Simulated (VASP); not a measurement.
Write the native input for VASP 6.6.1 that does the following.

- Task: single point
- Functional: PBE
- Potentials or basis: VASP PAW PBE potentials, release 64 (Te, Rb_sv, O)
- Cutoff: 520 eV
- k mesh: 3 × 3 × 2
- Occupations: fermi-dirac, width 0.05 eV
- Spin: no spin polarisation
- Dipole correction: no
- Further INCAR settings: ALGO = Fast; EDIFF = 1e-06; NBANDS = 50

The structure of Rb4Te2O5 (a cell with a defect) lies in POSCAR:

```
Rb4Te2O5
1.0
    0.0000002900      6.4748610000      0.0000000000
    5.6155428600     -3.2374307500      0.0000000000
    0.0000000000      0.0000000000     -7.4840600000
Te Rb O
2 4 5
Direct
    0.3161199347      0.6737202444      0.8154022015
    0.6510047827      0.3481073620      0.2275231626
    0.6407131355      0.3256803233      0.7378235877
    0.3350562777      0.7044659798      0.3385240097
   -0.0030975899      0.0261591808      0.4706873007
   -0.0210052658      0.0048324813     -0.0382793564
    0.2199621055      0.3766974964      0.7078357202
    0.1167439505      0.7595386719      0.6915946692
    0.4164725847      0.0778015394      0.0920213093
    0.9229101845      0.3010310445      0.2159404120
    0.6047778554      0.8605798130      0.6913476108
```

These files were run (other wordings do the same):

INCAR

```
SYSTEM = Rb4Te2O5
  ALGO = Fast
  EDIFF = 1E-6
  ENCUT = 520
  GGA = PE
  ISIF = 2
  ISMEAR = -1
  LASPH = .True.
  LCHARG = .False.
  LREAL = .False.
  LWAVE = .False.
  NBANDS = 50
  NELM = 100
  PREC = Accurate
  SIGMA = 0.05
```

KPOINTS

```
k-points
0
Gamma
  3 3 2
  0 0 0
```

Potentials or basis: VASP PAW PBE potentials, release 64 (Te, Rb_sv, O).

Launch:

```bash
$ cat potpaw_PBE.64/Te/POTCAR potpaw_PBE.64/Rb_sv/POTCAR potpaw_PBE.64/O/POTCAR > POTCAR
$ mpirun -np 1 vasp_std > vasp.out
```

Results of the run:

The pressure is 1.5 GPa, the largest force is 0.124 eV/Å and the band gap on the k mesh is 1.79 eV, indirect (least direct gap 1.82 eV).

Caveat: spin-orbit coupling is left out, which moves the levels of the heavy elements.

Run time: 6.7 min on 1 thread of Intel(R) Xeon(R) Platinum 8375C CPU @ 2.90GHz (Ice Lake), on a shared host, peak memory 0.38 GiB.
